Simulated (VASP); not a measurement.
# LiGa: cell size against the level of theory

Aim: relax LiGa at several levels and hold each cell against experiment. The levels: PBEsol, LDA, PBE, r2SCAN and PBEsol + D3(BJ). LASPH is on for some levels and off for others; the table marks which. The start is a cell from a database of measured crystal structures.

Program: VASP 6.6.1. Level of theory: PBEsol; plane waves and PAW (Li_sv, Ga_d), in the first sound run; inputs show where later runs differ. Results are calculated unless marked as measured.

Report form: the programs' logs are mostly left out.

## Step 1: The starting structure

Before any relaxation, the start is as follows. It takes space group Fd-3m (No. 227, cubic). Conventional cell: a = 6.169 Å, b = 6.169 Å, c = 6.169 Å, α = 90.00°, β = 90.00°, γ = 90.00°. Nearest to Li lie 4 Li at 2.67 Å and 4 Ga at 2.67 Å. Nearest to Ga lie 4 Li at 2.67 Å and 4 Ga at 2.67 Å. Farther neighbours are not listed.

As a file:

```cif
data_structure
_symmetry_space_group_name_H-M 'Fd-3m:1'
_symmetry_Int_Tables_number 227
_cell_length_a 6.1690
_cell_length_b 6.1690
_cell_length_c 6.1690
_cell_angle_alpha 90.000
_cell_angle_beta 90.000
_cell_angle_gamma 90.000
_cell_volume 234.77
loop_
_atom_site_label
_atom_site_type_symbol
_atom_site_symmetry_multiplicity
_atom_site_Wyckoff_symbol
_atom_site_fract_x
_atom_site_fract_y
_atom_site_fract_z
_atom_site_occupancy
Li1 Li 8 a 0.50000 0.00000 0.50000 1
Ga1 Ga 8 b 0.00000 0.00000 0.50000 1
```

## Step 2: Relaxation with PBEsol

Properties are meant for the cell that this level of theory prefers, so cell and atoms are relaxed first (ISIF = 3) until forces and stress are small; EDIFFG sets the threshold. PBEsol restores the gradient expansion of exchange and is tuned for the cells of solids.

Input file INCAR:

```
SYSTEM = LiGa
PREC = Accurate
ENCUT = 700
EDIFF = 1E-06
NELM = 100
ISMEAR = -1
SIGMA = 0.05
LREAL = .FALSE.
ALGO = Normal
GGA = PS
NBANDS = 22
LORBIT = 11
LWAVE = .FALSE.
LCHARG = .FALSE.
KPAR = 2
IBRION = 2
NSW = 60
ISIF = 3
EDIFFG = -0.01
```

Input file POSCAR:

```
LiGa
1.0
    0.0000000000      3.0845000000      3.0845000000
    3.0845000000      0.0000000000      3.0845000000
    3.0845000000      3.0845000000      0.0000000000
Li Ga
2 2
Direct
    0.5000000000      0.5000000000      0.5000000000
    0.7500000000      0.7500000000      0.7500000000
    0.0000000000      0.0000000000      0.0000000000
    0.2500000000      0.2500000000      0.2500000000
```

Input file KPOINTS:

```
Automatic mesh
0
Gamma
6 6 6
0 0 0
```

The projector-augmented-wave data sets are Li_sv and Ga_d (PBE family, release 64).

The run is started by

```sh
$ mpirun -np 2 vasp_std
```

Elapsed: 30 s, on 2 MPI ranks of Intel Xeon 6975P-C (Granite Rapids), shared host; peak memory 0.48 GiB.

The k-mesh is coarse for a metal. The PAW data sets were made with PBE, which is usual practice but a small mismatch for other functionals. The run keeps the 48 symmetry operations of its start, so it cannot find a distortion of lower symmetry.

The steps of the relaxation:

```csv
step,energy less that of the first step (eV),largest force (eV/Å),pressure (GPa),volume (Å³)
1,0.0000,0.0000,-0.85,58.69
2,-0.0024,0.0000,-0.27,58.03
3,-0.0027,0.0000,-0.14,57.82
4,-0.0026,0.0000,0.28,57.39
5,-0.0028,0.0000,0.01,57.67
```

| conventional cell, symmetrised | before | after | change |
| --- | --- | --- | --- |
| a (Å) | 6.169 | 6.133 | -0.6 % |
| b (Å) | 6.169 | 6.133 | -0.6 % |
| c (Å) | 6.169 | 6.133 | -0.6 % |
| volume (Å³/atom) | 14.67 | 14.42 | -1.7 % |

The relaxed structure:

```
Li Ga
1.0
     0.00000    3.06646    3.06646
     3.06646    0.00000    3.06646
     3.06646    3.06646    0.00000
Li Ga
2 2
Cartesian
  3.0665 3.0665 3.0665
  4.5997 4.5997 4.5997
  0.0000 0.0000 0.0000
  1.5332 1.5332 1.5332
```

Numbers from this step:

```
electrons                       : 32
bands                           : 22
irreducible k-points            : 16
symmetry operations             : 48
free energy (TOTEN)             : -11.95 eV
energy at zero smearing         : -11.95 eV
Fermi energy                    : 5.537 eV
pressure                        : 0.01150 GPa
metallic                        : yes
SCF cycles over all ionic steps : 35
```

It ends with forces that vanish by symmetry and a pressure of 0.01 GPa. The volume lies -1.7 % from that of the database's start, which holds the thermal and zero-point expansion of its experiment. The conventional cell has a = 6.133 Å.

## Step 3: Relaxation with LDA

This step: LDA; plane waves and PAW (Li_sv, Ga_d) (VASP 6.6.1).

LDA, the lowest rung, knows the local density alone.

INCAR, as its differences from that of step 2:

```diff
@@ -9,3 +9,3 @@
 ALGO = Normal
-GGA = PS
+GGA = CA
 NBANDS = 22
```

POSCAR is that of step 2.

KPOINTS is that of step 2.

The run is started by

```sh
$ mpirun -np 2 vasp_std
```

It took 22 s on 2 MPI ranks; peak memory 0.39 GiB.

The PAW data sets were made with PBE, though LDA sets exist; this is a small mismatch.

Relaxation path:

```
step  energy less that of the first step (eV)  largest force (eV/Å)  pressure (GPa)  volume (Å³)
   1                                   0.0000                0.0000           -3.21        58.69
   2                                  -0.0348                0.0000           -1.11        56.23
   3                                  -0.0393                0.0000           -0.32        55.35
   4                                  -0.0398                0.0000           -0.02        55.00
```

```
conventional cell, symmetrised  before  after  change
                         a (Å)   6.169  6.037  -2.1 %
                         b (Å)   6.169  6.037  -2.1 %
                         c (Å)   6.169  6.037  -2.1 %
              volume (Å³/atom)   14.67  13.75  -6.3 %
```

Final coordinates:

```xyz
4
Lattice="0.0000 3.0185 3.0185 3.0185 0.0000 3.0185 3.0185 3.0185 0.0000" Properties=species:S:1:pos:R:3 pbc="T T T"
Li    3.0185    3.0185    3.0185
Li    4.5277    4.5277    4.5277
Ga    0.0000    0.0000    0.0000
Ga    1.5092    1.5092    1.5092
```

Numbers from this step:

| Item | Value |
| --- | --- |
| free energy (TOTEN) | -12.86 eV |
| energy at zero smearing | -12.86 eV |
| Fermi energy | 5.852 eV |
| pressure | -0.01889 GPa |
| SCF cycles over all ionic steps | 31 |

It ends at 13.75 Å³/atom, -6.3 % from the start, with -0.02 GPa left. The conventional cell has a = 6.037 Å.

## Step 4: Relaxation with PBE

This step: PBE; plane waves and PAW (Li_sv, Ga_d) (VASP 6.6.1).

PBE, the usual starting point, adds the gradient of the density.

INCAR, as its differences from that of step 3:

```diff
@@ -9,3 +9,3 @@
 ALGO = Normal
-GGA = CA
+GGA = PE
 NBANDS = 22
```

POSCAR is that of step 3.

KPOINTS is that of step 3.

The run is started by

```sh
$ mpirun -np 2 vasp_std
```

Elapsed: 29 s, on 2 MPI ranks; peak memory 0.49 GiB.

Step by step:

```csv
step,energy less that of the first step (eV),largest force (eV/Å),pressure (GPa),volume (Å³)
1,0.0000,0.0000,1.35,58.69
2,-0.0061,0.0000,0.40,59.75
3,-0.0069,0.0000,0.25,60.07
4,-0.0072,0.0000,-0.25,60.71
5,-0.0073,0.0000,0.10,60.38
```

```
conventional cell, symmetrised  before  after  change
                         a (Å)   6.169  6.228  +1.0 %
                         b (Å)   6.169  6.228  +1.0 %
                         c (Å)   6.169  6.228  +1.0 %
              volume (Å³/atom)   14.67  15.10  +2.9 %
```

The relaxed structure:

```xyz
4
Lattice="0.0000 3.1139 3.1139 3.1139 0.0000 3.1139 3.1139 3.1139 0.0000" Properties=species:S:1:pos:R:3 pbc="T T T"
Li    3.1139    3.1139    3.1139
Li    4.6708    4.6708    4.6708
Ga    0.0000    0.0000    0.0000
Ga    1.5569    1.5569    1.5569
```

It ends at 15.10 Å³/atom, +2.9 % from the start, with 0.10 GPa left. The conventional cell has a = 6.228 Å.

## Step 5: Relaxation with r2SCAN

This step: r2SCAN; plane waves and PAW (Li_sv, Ga_d) (VASP 6.6.1).

r2SCAN adds the kinetic-energy density, costs more than a GGA and is run with LASPH.

INCAR, as its differences from that of step 4:

```diff
@@ -9,3 +9,4 @@
 ALGO = Normal
-GGA = PE
+METAGGA = R2SCAN
+LASPH = .TRUE.
 NBANDS = 22
```

POSCAR is that of step 4.

KPOINTS is that of step 4.

The run is started by

```sh
$ mpirun -np 2 vasp_std
```

Run time: 59 s. Hardware: 2 MPI ranks; peak memory 0.52 GiB; 1.9 min of CPU time.

Relaxation path:

| step | energy less that of the first step (eV) | largest force (eV/Å) | pressure (GPa) | volume (Å³) |
| --- | --- | --- | --- | --- |
| 1 | 0.0000 | 0.0000 | -0.40 | 58.69 |
| 2 | -0.0004 | 0.0000 | -0.04 | 58.39 |

```
conventional cell, symmetrised  before  after  change
                         a (Å)   6.169  6.158  -0.2 %
                         b (Å)   6.169  6.158  -0.2 %
                         c (Å)   6.169  6.158  -0.2 %
              volume (Å³/atom)   14.67  14.60  -0.5 %
```

The relaxed structure:

```cif
data_structure
_symmetry_space_group_name_H-M 'P 1'
_symmetry_Int_Tables_number 1
_cell_length_a 4.3545
_cell_length_b 4.3545
_cell_length_c 4.3545
_cell_angle_alpha 60.000
_cell_angle_beta 60.000
_cell_angle_gamma 60.000
_cell_volume 58.39
loop_
_atom_site_label
_atom_site_type_symbol
_atom_site_fract_x
_atom_site_fract_y
_atom_site_fract_z
_atom_site_occupancy
Li1 Li 0.50000 0.50000 0.50000 1
Li2 Li 0.75000 0.75000 0.75000 1
Ga3 Ga 0.00000 0.00000 0.00000 1
Ga4 Ga 0.25000 0.25000 0.25000 1
```

It ends at 14.60 Å³/atom, -0.5 % from the start, with -0.04 GPa left. The conventional cell has a = 6.158 Å.

## Step 6: Relaxation with PBEsol + D3(BJ)

This step: PBEsol with D3(BJ); plane waves and PAW (Li_sv, Ga_d) (VASP 6.6.1).

A dispersion term adds the long-range attraction that semilocal functionals lack. D3 with Becke-Johnson damping keeps a finite attraction at short range.

INCAR, as its differences from that of step 5:

```diff
@@ -9,4 +9,4 @@
 ALGO = Normal
-METAGGA = R2SCAN
-LASPH = .TRUE.
+GGA = PS
+IVDW = 12
 NBANDS = 22
```

POSCAR is that of step 5.

KPOINTS is that of step 5.

The run is started by

```sh
$ mpirun -np 2 vasp_std
```

Run time: 24 s. Hardware: 2 MPI ranks; peak memory 0.49 GiB; 46 s of CPU time.

Dispersion corrections of this kind ignore metallic screening and tend to overbind metals.

It ends at 13.56 Å³/atom, -7.6 % from the start, with -0.02 GPa left. The conventional cell has a = 6.008 Å. Against plain PBEsol, the dispersion term moves a by -2.0 %.

## Step 7: The cells as a table

This step: relaxed cells at several levels; plane waves and PAW (VASP 6.6.1).

This step runs nothing: it gathers the runs above.

Lengths are those of the conventional cell; cost is the wall time of each run, as given at its step, times its ranks, without the set-up around it; LASPH differs between rows, which moves results and costs too. Results by level, by row:

```csv
level,volume (Å³/atom),change from the start (%),a (Å),cost (core minutes),LASPH
PBEsol,14.42,-1.7,6.133,1,off
LDA,13.75,-6.3,6.037,0.733,off
PBE,15.1,2.9,6.228,0.967,off
r2SCAN,14.6,-0.5,6.158,1.97,on
PBEsol + D3(BJ),13.56,-7.6,6.008,0.8,off
```

## Step 8: What came out

```yaml
volume_pbesol: 14.42 Å³/atom
volume_lda: 13.75 Å³/atom
volume_pbe: 15.10 Å³/atom
volume_r2scan: 14.60 Å³/atom
volume_pbesol_d3_bj: 13.56 Å³/atom
```

What this shows: For LiGa the levels give volumes between 13.56 Å³/atom (PBEsol + D3(BJ)) and 15.10 Å³/atom (PBE), a spread of 11.4 %, while the cost of the finished runs spans a factor of 2.7. Against the volume of the start, a cell from experiment, r2SCAN comes nearest (-0.5 %) and PBEsol + D3(BJ) lies farthest (-7.6 %); thermal expansion is in that cell alone. Within 2 % of it: PBEsol and r2SCAN. The costs hold the number of ionic steps as well as the price of the functional. Adding D3(BJ) to PBEsol changes the volume by -6.0 % (a by -2.0 %). Pairwise corrections of the D and TS kind ignore the screening in a metal, so they may overbind here. Within 0.02 Å all end in space group Fd-3m; the runs can't lower the symmetry of the start. The k-sampling is coarse for a metal, so the Fermi level, pressures and the shape of the cell carry errors. LASPH is on for some levels and off for others, so differences between them are not the functional's alone. Each is a single relaxation on the plane waves of the start cell, so larger changes of volume carry a basis-set error that was not tested here. Zero-point and thermal expansion are not included.

[Lines on the potential files, build, host, timing and source positions are cut from VASP's logs without a mark.]

[Logs are printed without paths, hosts, clocks, repeated set-up lines and the standing remarks that a program may print on its own settings, such as how far it seeks lower states.]

[Hosts, paths, dates, database ids (printed as entryN), source tags and the programs' standing remarks are cut or masked in the printed files.]

[A measured line is paired with the nearest computed mode of its activity, which favours agreement.]

[In band tables of VASP the shares of atoms and orbitals are scaled to a sum of 1 inside the atoms' spheres.]
